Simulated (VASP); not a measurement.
# Settings for CoO: surface energy

CoO, slab, 8 atoms in the cell. RPBE; PAW potentials Co, O (PBE set). VASP 6.6.1.

Wanted: surface energy, atoms not relaxed within 0.02 J/m²; face levels within 0.04 eV.

Crystal: CoO, Fm-3m; Face: (1 0 0); Starting cell: bulk cell relaxed first with the same functional.

Face levels: vacuum level at each face, counted from the Fermi level.

The series start from vacuum (Å): 12; k spacing (1/Å): 0.25; Smearing SIGMA (eV): 0.1; Cutoff ENCUT (eV): 525; SCF threshold EDIFF (eV): 1e-6; PREC: Accurate; LREAL: .FALSE.; ALGO: Normal; atomic planes: 4. Each series keeps the choices made before it, and each single choice may use up half of a tolerance. Times cover all steps of a run.

## Vacuum (Å)

| Vacuum (Å) | Surface energy, atoms not relaxed (J/m²) | Face levels, largest deviation (eV) | Time (s) |
|---|---|---|---|
| 5 | 0.425 | 0.137 | 88 |
| 7 | 0.419 | 0.017 | 102 |
| 9 | 0.418 | 0.016 | 125 |
| 12 | 0.417 | 0.002 | 149 |
| 15 | 0.417 | 0.002 | 180 |
| 20 (reference) | 0.417 | 0.000 | 252 |

Chosen: 7, the loosest value from which every tighter one stays within half of the tolerance.

## k spacing (1/Å)

| k spacing (1/Å) | Surface energy, atoms not relaxed (J/m²) | Face levels, largest deviation (eV) | Time (s) |
|---|---|---|---|
| 0.6 | 0.373 | 0.014 | 40 |
| 0.45 | 0.426 | 0.001 | 54 |
| 0.35 | 0.421 | 0.005 | 79 |
| 0.25 | 0.419 | 0.003 | 102 |
| 0.2 | 0.422 | 0.001 | 133 |
| 0.15 | 0.422 | 0.002 | 209 |
| 0.12 (reference) | 0.421 | 0.000 | 292 |

Chosen: 0.45.

## Smearing SIGMA (eV)

| Smearing SIGMA (eV) | Surface energy, atoms not relaxed (J/m²) | Face levels, largest deviation (eV) | Time (s) |
|---|---|---|---|
| 0.4 | 0.417 | 0.004 | 44 |
| 0.3 | 0.411 | 0.001 | 46 |
| 0.2 | 0.415 | 0.004 | 48 |
| 0.1 | 0.426 | 0.003 | 54 |
| 0.05 (reference) | 0.427 | 0.000 | 49 |

Chosen: 0.1.

These runs use the 5 × 5 × 1 mesh.

## Cutoff ENCUT (eV)

| Cutoff ENCUT (eV) | Surface energy, atoms not relaxed (J/m²) | Face levels, largest deviation (eV) | Time (s) |
|---|---|---|---|
| 320 | 0.448 | 0.003 | 25 |
| 400 | 0.425 | 0.001 | 32 |
| 460 | 0.426 | 0.004 | 48 |
| 525 | 0.426 | 0.002 | 54 |
| 600 | 0.427 | 0.000 | 55 |
| 725 (reference) | 0.427 | 0.000 | 82 |

Chosen: 400.

## SCF threshold EDIFF (eV)

| SCF threshold EDIFF (eV) | Surface energy, atoms not relaxed (J/m²) | Face levels, largest deviation (eV) | Time (s) |
|---|---|---|---|
| 0.001 | 0.426 | 0.078 | 24 |
| 0.0001 | 0.426 | 0.058 | 24 |
| 1e-5 | 0.425 | 0.007 | 30 |
| 1e-6 | 0.425 | 0.004 | 32 |
| 1e-7 (reference) | 0.425 | 0.000 | 35 |

Chosen: 1e-5.

## PREC

| PREC | Surface energy, atoms not relaxed (J/m²) | Face levels, largest deviation (eV) | Time (s) |
|---|---|---|---|
| Accurate | 0.425 | 0.000 | 30 |
| Normal | 0.426 | 0.001 | 20 |

Chosen: Normal, the fastest of those that stay within half of the tolerance.

## LREAL

| LREAL | Surface energy, atoms not relaxed (J/m²) | Face levels, largest deviation (eV) | Time (s) |
|---|---|---|---|
| .FALSE. | 0.426 | 0.000 | 20 |
| Auto | 0.426 | 0.000 | 21 |

Chosen: .FALSE.; no other choice that stays within half of the tolerance saves 30 % of the time.

## ALGO

| ALGO | Surface energy, atoms not relaxed (J/m²) | Face levels, largest deviation (eV) | Time (s) |
|---|---|---|---|
| Normal | 0.426 | 0.000 | 20 |
| Fast | 0.426 | 0.002 | 19 |
| All | 0.426 | 0.007 | 48 |

Chosen: Normal.

## Atomic planes

| Atomic planes | Surface energy, atoms not relaxed (J/m²) | Face levels, largest deviation (eV) | Time (s) |
|---|---|---|---|
| 2 | 0.411 | 0.098 | 9.4 |
| 4 | 0.426 | 0.005 | 20 |
| 5 | 0.423 | 0.011 | 33 |
| 7 (reference) | 0.428 | 0.000 | 66 |
| 8 | no result | no result | 163 |
| 10 | no result | no result | 271 |

Chosen: 4, the loosest value from which every tighter one stays within half of the tolerance (runs without a result left aside).

A joint check of all choices isn't shown.

## The input

INCAR.step1:
```
  PREC = Normal
  ENCUT = 400
  EDIFF = 1E-5
  ISMEAR = 1
  SIGMA = 0.1
  LREAL = F
  LASPH = T
  ALGO = Normal
  NELM = 120
  LWAVE = F
  LCHARG = F
  GGA = RP
  KPAR = 8
  ISPIN = 2
  MAGMOM = 2 0
  LMAXMIX = 4
  LORBIT = 11
```

INCAR.step2, as INCAR.step1 but for:
```
- MAGMOM = 2 0
+ MAGMOM = 2 2 2 2 0 0 0 0
+ LVHAR = T
+ LVACPOTAV = T
+ LDIPOL = T
+ IDIPOL = 3
+ DIPOL = 0.5 0.5 0.5
```

KPOINTS.step1:
```
Automatic mesh
0
Gamma
  5 5 25
  0 0 0
```

KPOINTS.step2:
```
Automatic mesh
0
Gamma
  5 5 1
  0 0 0
```

POSCAR.step1:
```
CoO
1.0
    3.0358360257      0.0000000000      0.0000000000
    0.0000000000      3.0358360257      0.0000000000
    1.5179180128      1.5179180128      2.1466602403
Co O
1 1
Direct
    0.0000000000      0.0000000000      0.0000000000
    0.5000000000      0.5000000000      0.0000000000
```

POSCAR.step2:
```
CoO
1.0
    3.0358360257      0.0000000000      0.0000000000
    0.0000000000      3.0358360257      0.0000000000
    0.0000000000      0.0000000000     13.4399807214
Co O
4 4
Direct
    0.2500000000      0.2500000000      0.2604170402
    0.7500000000      0.7500000000      0.4201390135
    0.2500000000      0.2500000000      0.5798609865
    0.7500000000      0.7500000000      0.7395829598
    0.7500000000      0.7500000000      0.2604170402
    0.2500000000      0.2500000000      0.4201390135
    0.7500000000      0.7500000000      0.5798609865
    0.2500000000      0.2500000000      0.7395829598
```

Commands (each step's output is kept before the next begins):
```
cat potpaw_PBE.64/Co/POTCAR potpaw_PBE.64/O/POTCAR > POTCAR
cp INCAR.step1 INCAR
cp KPOINTS.step1 KPOINTS
cp POSCAR.step1 POSCAR
mpirun -np 8 vasp_std > vasp.out
rm WAVECAR CHG
cp INCAR.step2 INCAR
cp KPOINTS.step2 KPOINTS
cp POSCAR.step2 POSCAR
mpirun -np 8 vasp_std > vasp.out
```

Limits: The program found no field-free region, so the vacuum level is rough; the atoms keep their starting positions, so the number serves for convergence, not as the relaxed result; the moments start parallel, and no other order was tried.

The chosen input took VASP 6.6.1 20 s on 8 cores (AMD EPYC 7R13 (Zen 3)), a shared host.

## An input that fails: one k point in the plane

It runs to its end, but against the unchanged starting input it is off by 0.183 J/m² in the surface energy, atoms not relaxed, 1.755 eV in the face levels.

k mesh: 9 × 9 × 1 becomes 1 × 1 × 1.

Changes against the starting input:
```
(step 2)
- KPAR = 8
```
